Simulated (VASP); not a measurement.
# ScAu3 (Fm-3m) in VASP: single point with PBEsol+D3(BJ)

Aim: the single point of ScAu3 with PBEsol+D3(BJ).

Program: VASP 6.6.1. These are calculated values, not measurements. Logs are shortened: lines on timing, memory, paths and dates and some standing lists are left out, and cuts for length are marked.

## (1) The cell of the first run

It takes space group Fm-3m (No. 225, cubic). The conventional cell has a = 6.629 Å, b = 6.629 Å, c = 6.629 Å, α = 90.00°, β = 90.00°, γ = 90.00°. Within 3.8 Å of Sc (site symmetry m-3m) lie 14 Au at 2.87 to 3.31 Å. Within 3.8 Å of Au (site symmetry -43m) lie 4 Sc at 2.87 Å and 10 Au at 2.87 to 3.31 Å. Au (site symmetry m-3m) has 8 Au at 2.87 Å and 6 Sc at 3.31 Å within 3.8 Å.

## (2) Single point, PBEsol+D3(BJ)

File INCAR:

```
ALGO = Normal
EDIFF = 1E-6
ENCUT = 500
GGA = PS
GGA_COMPAT = F
ISIF = 2
ISMEAR = -1
IVDW = 12
LASPH = T
LCHARG = F
LREAL = F
LWAVE = F
NBANDS = 30
NELM = 120
PREC = Accurate
SIGMA = 0.1
```

File KPOINTS:

```
k-points
0
Gamma
  5 5 5
```

File POSCAR:

```
ScAu3
1.0
    0.0000000000      3.3144903600      3.3144903600
    3.3144903600      0.0000000000      3.3144903600
    3.3144903600      3.3144903600      0.0000000000
Sc Au
1 3
Direct
    0.0000000000      0.0000000000      0.0000000000
    0.2500000000      0.2500000000      0.2500000000
    0.7500000000      0.7500000000      0.7500000000
    0.5000000000      0.5000000000      0.5000000000
```

Potentials or basis: VASP PAW PBE potentials, release 64 (Sc_sv, Au).

Launch:

```
$ cat potpaw_PBE.64/Sc_sv/POTCAR potpaw_PBE.64/Au/POTCAR > POTCAR
$ mpirun -np 1 vasp_std > vasp.out
```

OUTCAR:

```text
EDIFF = 1E-6
   ENCUT = 500
   GGA = PS
   ISIF = 2
   ISMEAR = -1
   IVDW = 12
   LASPH = T
   LREAL = F
   NELM = 120
   PREC = Accurate
 IVDW          = 12

 ion  position               nearest neighbor table
   1  0.000  0.000  0.000-   3 2.87   3 2.87   3 2.87   2 2.87   2 2.87   2 2.87   3 2.87   2 2.87
                             4 3.31   4 3.31   4 3.31   4 3.31   4 3.31   4 3.31
   2  0.250  0.250  0.250-   1 2.87   1 2.87   1 2.87   4 2.87   4 2.87   4 2.87   4 2.87   1 2.87
                             3 3.31   3 3.31   3 3.31   3 3.31   3 3.31   3 3.31
   3  0.750  0.750  0.750-   4 2.87   4 2.87   4 2.87   1 2.87   1 2.87   1 2.87   4 2.87   1 2.87
                             2 3.31   2 3.31   2 3.31   2 3.31   2 3.31   2 3.31
   4  0.500  0.500  0.500-   2 2.87   2 2.87   2 2.87   3 2.87   3 2.87   3 2.87   3 2.87   2 2.87
                             1 3.31   1 3.31   1 3.31   1 3.31   1 3.31   1 3.31

  LATTYP: Found a face centered cubic cell.
 ALAT       =     6.6289807200

  Lattice vectors:

 A1 = (   0.0000000000,   3.3144903600,   3.3144903600)
 A2 = (   3.3144903600,   0.0000000000,   3.3144903600)
 A3 = (   3.3144903600,   3.3144903600,   0.0000000000)

Analysis of symmetry for initial positions (statically):
=====================================================================
 Subroutine PRICEL returns:
 Original cell was already a primitive cell.

 Routine SETGRP: Setting up the symmetry group for a
 face centered cubic supercell.

 Subroutine GETGRP returns: Found 48 space group operations
 (whereof 48 operations were pure point group operations)
 out of a pool of 48 trial point group operations.

The static configuration has the point symmetry O_h .

Analysis of symmetry for dynamics (positions and initial velocities):
=====================================================================
 Subroutine PRICEL returns:
 Original cell was already a primitive cell.

 Routine SETGRP: Setting up the symmetry group for a
 face centered cubic supercell.

 Subroutine GETGRP returns: Found 48 space group operations
 (whereof 48 operations were pure point group operations)
 out of a pool of 48 trial point group operations.

The dynamic configuration has the point symmetry O_h .

 Subroutine INISYM returns: Found 48 space group operations
 (whereof 48 operations are pure point group operations),
 and found     1 'primitive' translations

----------------------------------------------------------------------------------------

[... 81 lines left out ...]
   EDIFF  = 0.1E-05   stopping-criterion for ELM
   LREAL  =      F    real-space projection
   EDIFFG = 0.1E-04   stopping-criterion for IOM
   NSW    =      0    number of steps for IOM
   IBRION =     -1    ionic relax: 0-MD 1-quasi-New 2-CG
   NFREE  =      0    steps in history (QN), initial steepest desc. (CG)
   ISIF   =      2    stress and relaxation
   ISYM   =      2    0-nonsym 1-usesym 2-fastsym
   POTIM  = 0.5000    time-step for ionic-motion
   TEBEG  =    0.0;   TEEND  =   0.0 temperature during run
   PSTRESS=    0.0 pullay stress
   NELECT =      44.0000    total number of electrons
   NUPDOWN=      -1.0000    fix difference up-down
   EMIN   =  10.00;   EMAX   =-10.00  energy-range for DOS
   EFERMI =   0.00;   METHOD = LEGACY
   ISMEAR =    -1;   SIGMA  =   0.10  broadening in eV -4-tet -1-fermi 0-gaus
   EFERMI_NEDOS =   21; number of points for ismear=-14 and -15
   IALGO  =     38    algorithm
   IMIX   =      4    mixing-type and parameters
     AMIX     =   0.40;   BMIX     =  1.00
     AMIX_MAG =   1.60;   BMIX_MAG =  1.00
  volume/ion in A,a.u.               =      18.21       122.86
  Fermi-wavevector in a.u.,A,eV,Ry     =   1.383988  2.615358 26.060906  1.915423
  Thomas-Fermi vector in A             =   2.508534
   LORBIT       =      0    0 simple, 1 ext, 2 COOP (PROOUT), +10 PAW based schemes
   GGA     = PS    functional components
   LHFCALC =     F    Hartree Fock is set to
   AEXX    =    0.0000 exact exchange contribution
   IVDW    =    12    specifies the selected vdW correction
   LEPSILON=     F    determine dielectric tensor
   LRPA    =     F    only Hartree local field effects (RPA)
 non-spin polarized calculation
  energy-cutoff  :      500.00
  volume of cell :       72.82
 maximum number of plane-waves:      1865
 NGX is ok and might be reduce to    36
   NGX = 17   NGY = 17   NGZ = 17

 number of electron      43.9999999 magnetization

 Free energy of the ion-electron system (eV)
  ---------------------------------------------------
  ext. energy  EPLUGINS =         0.00000000
  ---------------------------------------------------
  free energy    TOTEN  =       -20.78980777 eV

  energy without entropy =      -20.71614917  energy(sigma->0) =      -20.75297847

 E-fermi :   7.9730     XC(G=0): -12.2000

 val. band max:        7.7468653514   @ k =   0.4000   0.4000   0.0000
 cond. band min:       7.9791808343   @ k =  -0.4000   0.4000   0.0000
 fundamental gap:      0.2323154829
 Fermi energy:         7.9729720903

 k-point     1 :       0.0000    0.0000    0.0000
  band No.  band energies     occupation
      1     -41.8691      2.00000
      2     -20.5794      2.00000
      3     -20.5794      2.00000
      4     -20.5794      2.00000
      5      -1.0025      2.00000
      6       1.6989      2.00000
[... 319 lines left out ...]
     29      14.3277      0.00000
     30      14.3985      0.00000

------------------------ aborting loop because EDIFF is reached ----------------------------------------

 Edisp (eV)   -2.30628

 E8    (eV) :    -1.5791

  FORCE on cell =-STRESS in cart. coord.  units (eV):
  Direction    XX          YY          ZZ          XY          YZ          ZX
  --------------------------------------------------------------------------------------
  -------------------------------------------------------------------------------------
  Total      -4.20389    -4.20389    -4.20389     0.00000     0.00000    -0.00000
  in kB     -92.48711   -92.48711   -92.48711     0.00000     0.00000    -0.00000
  external pressure =      -92.49 kB  Pullay stress =        0.00 kB

 VOLUME and BASIS-vectors are now :
 -----------------------------------------------------------------------------
  energy-cutoff  :      500.00
  volume of cell :       72.82
      direct lattice vectors                 reciprocal lattice vectors
     0.000000000  3.314490360  3.314490360    -0.150852754  0.150852754  0.150852754
     3.314490360  0.000000000  3.314490360     0.150852754 -0.150852754  0.150852754
     3.314490360  3.314490360  0.000000000     0.150852754  0.150852754 -0.150852754

 POSITION                                       TOTAL-FORCE (eV/Angst)
 -----------------------------------------------------------------------------------
      0.00000      0.00000      0.00000         0.000000     -0.000000     -0.000000
      1.65725      1.65725      1.65725        -0.000000      0.000000      0.000000
      4.97174      4.97174      4.97174        -0.000000     -0.000000     -0.000000
      3.31449      3.31449      3.31449         0.000000     -0.000000     -0.000000
 -----------------------------------------------------------------------------------
    total drift:                                0.000000      0.000000      0.000000

  FREE ENERGIE OF THE ION-ELECTRON SYSTEM (eV)
  ---------------------------------------------------
  free  energy   TOTEN  =       -23.0960872506 eV

  energy  without entropy=      -23.0224286523  energy(sigma->0) =      -23.05925795
```

OSZICAR:

```text
N       E                     dE             d eps       ncg     rms          rms(c)
DAV:   1     0.402761321656E+03    0.40276E+03   -0.19784E+04   600   0.146E+03
DAV:   2     0.101654593970E+02   -0.39260E+03   -0.37586E+03   600   0.409E+02
DAV:   3    -0.218614652998E+02   -0.32027E+02   -0.29079E+02   858   0.105E+02
DAV:   4    -0.230986642601E+02   -0.12372E+01   -0.12296E+01   866   0.225E+01
DAV:   5    -0.231052132974E+02   -0.65490E-02   -0.65486E-02   702   0.153E+00    0.141E+01
DAV:   6    -0.210345491573E+02    0.20707E+01   -0.46189E+00   778   0.174E+01    0.754E+00
DAV:   7    -0.208172969185E+02    0.21725E+00   -0.72340E-01   888   0.856E+00    0.347E+00
DAV:   8    -0.207966587643E+02    0.20638E-01   -0.64605E-02   870   0.317E+00    0.225E+00
DAV:   9    -0.207901198826E+02    0.65389E-02   -0.89268E-03   818   0.748E-01    0.188E-01
DAV:  10    -0.207898150206E+02    0.30486E-03   -0.92343E-04   722   0.367E-01    0.618E-02
DAV:  11    -0.207898061826E+02    0.88380E-05   -0.16238E-04   848   0.129E-01    0.312E-02
DAV:  12    -0.207898070629E+02   -0.88032E-06   -0.18736E-05   774   0.478E-02    0.618E-03
DAV:  13    -0.207898077718E+02   -0.70891E-06   -0.10503E-06   380   0.135E-02
   1 F= -.23096087E+02 E0= -.23059258E+02  d E =-.736586E-01
```

It took 32 s on 1 thread of Intel Xeon 8481C, shared host; peak memory 0.21 GiB.

What came out:

```yaml
Free_energy: -23.0961 eV
Pressure: -9.2 GPa
Band_gap_on_the_k_mesh: zero (bands 22 and 23 overlap by 1.45 eV)
Dispersion_energy_per_atom: -0.577 eV
```

Caveat: three body term missing; the cell stands under tension; the PAW data sets were made with another functional, which shifts forces and pressure a little; spin-orbit coupling is left out, which moves the levels of the heavy elements.

The gap in the log of VASP goes by the Fermi energy; the results here count the filled bands.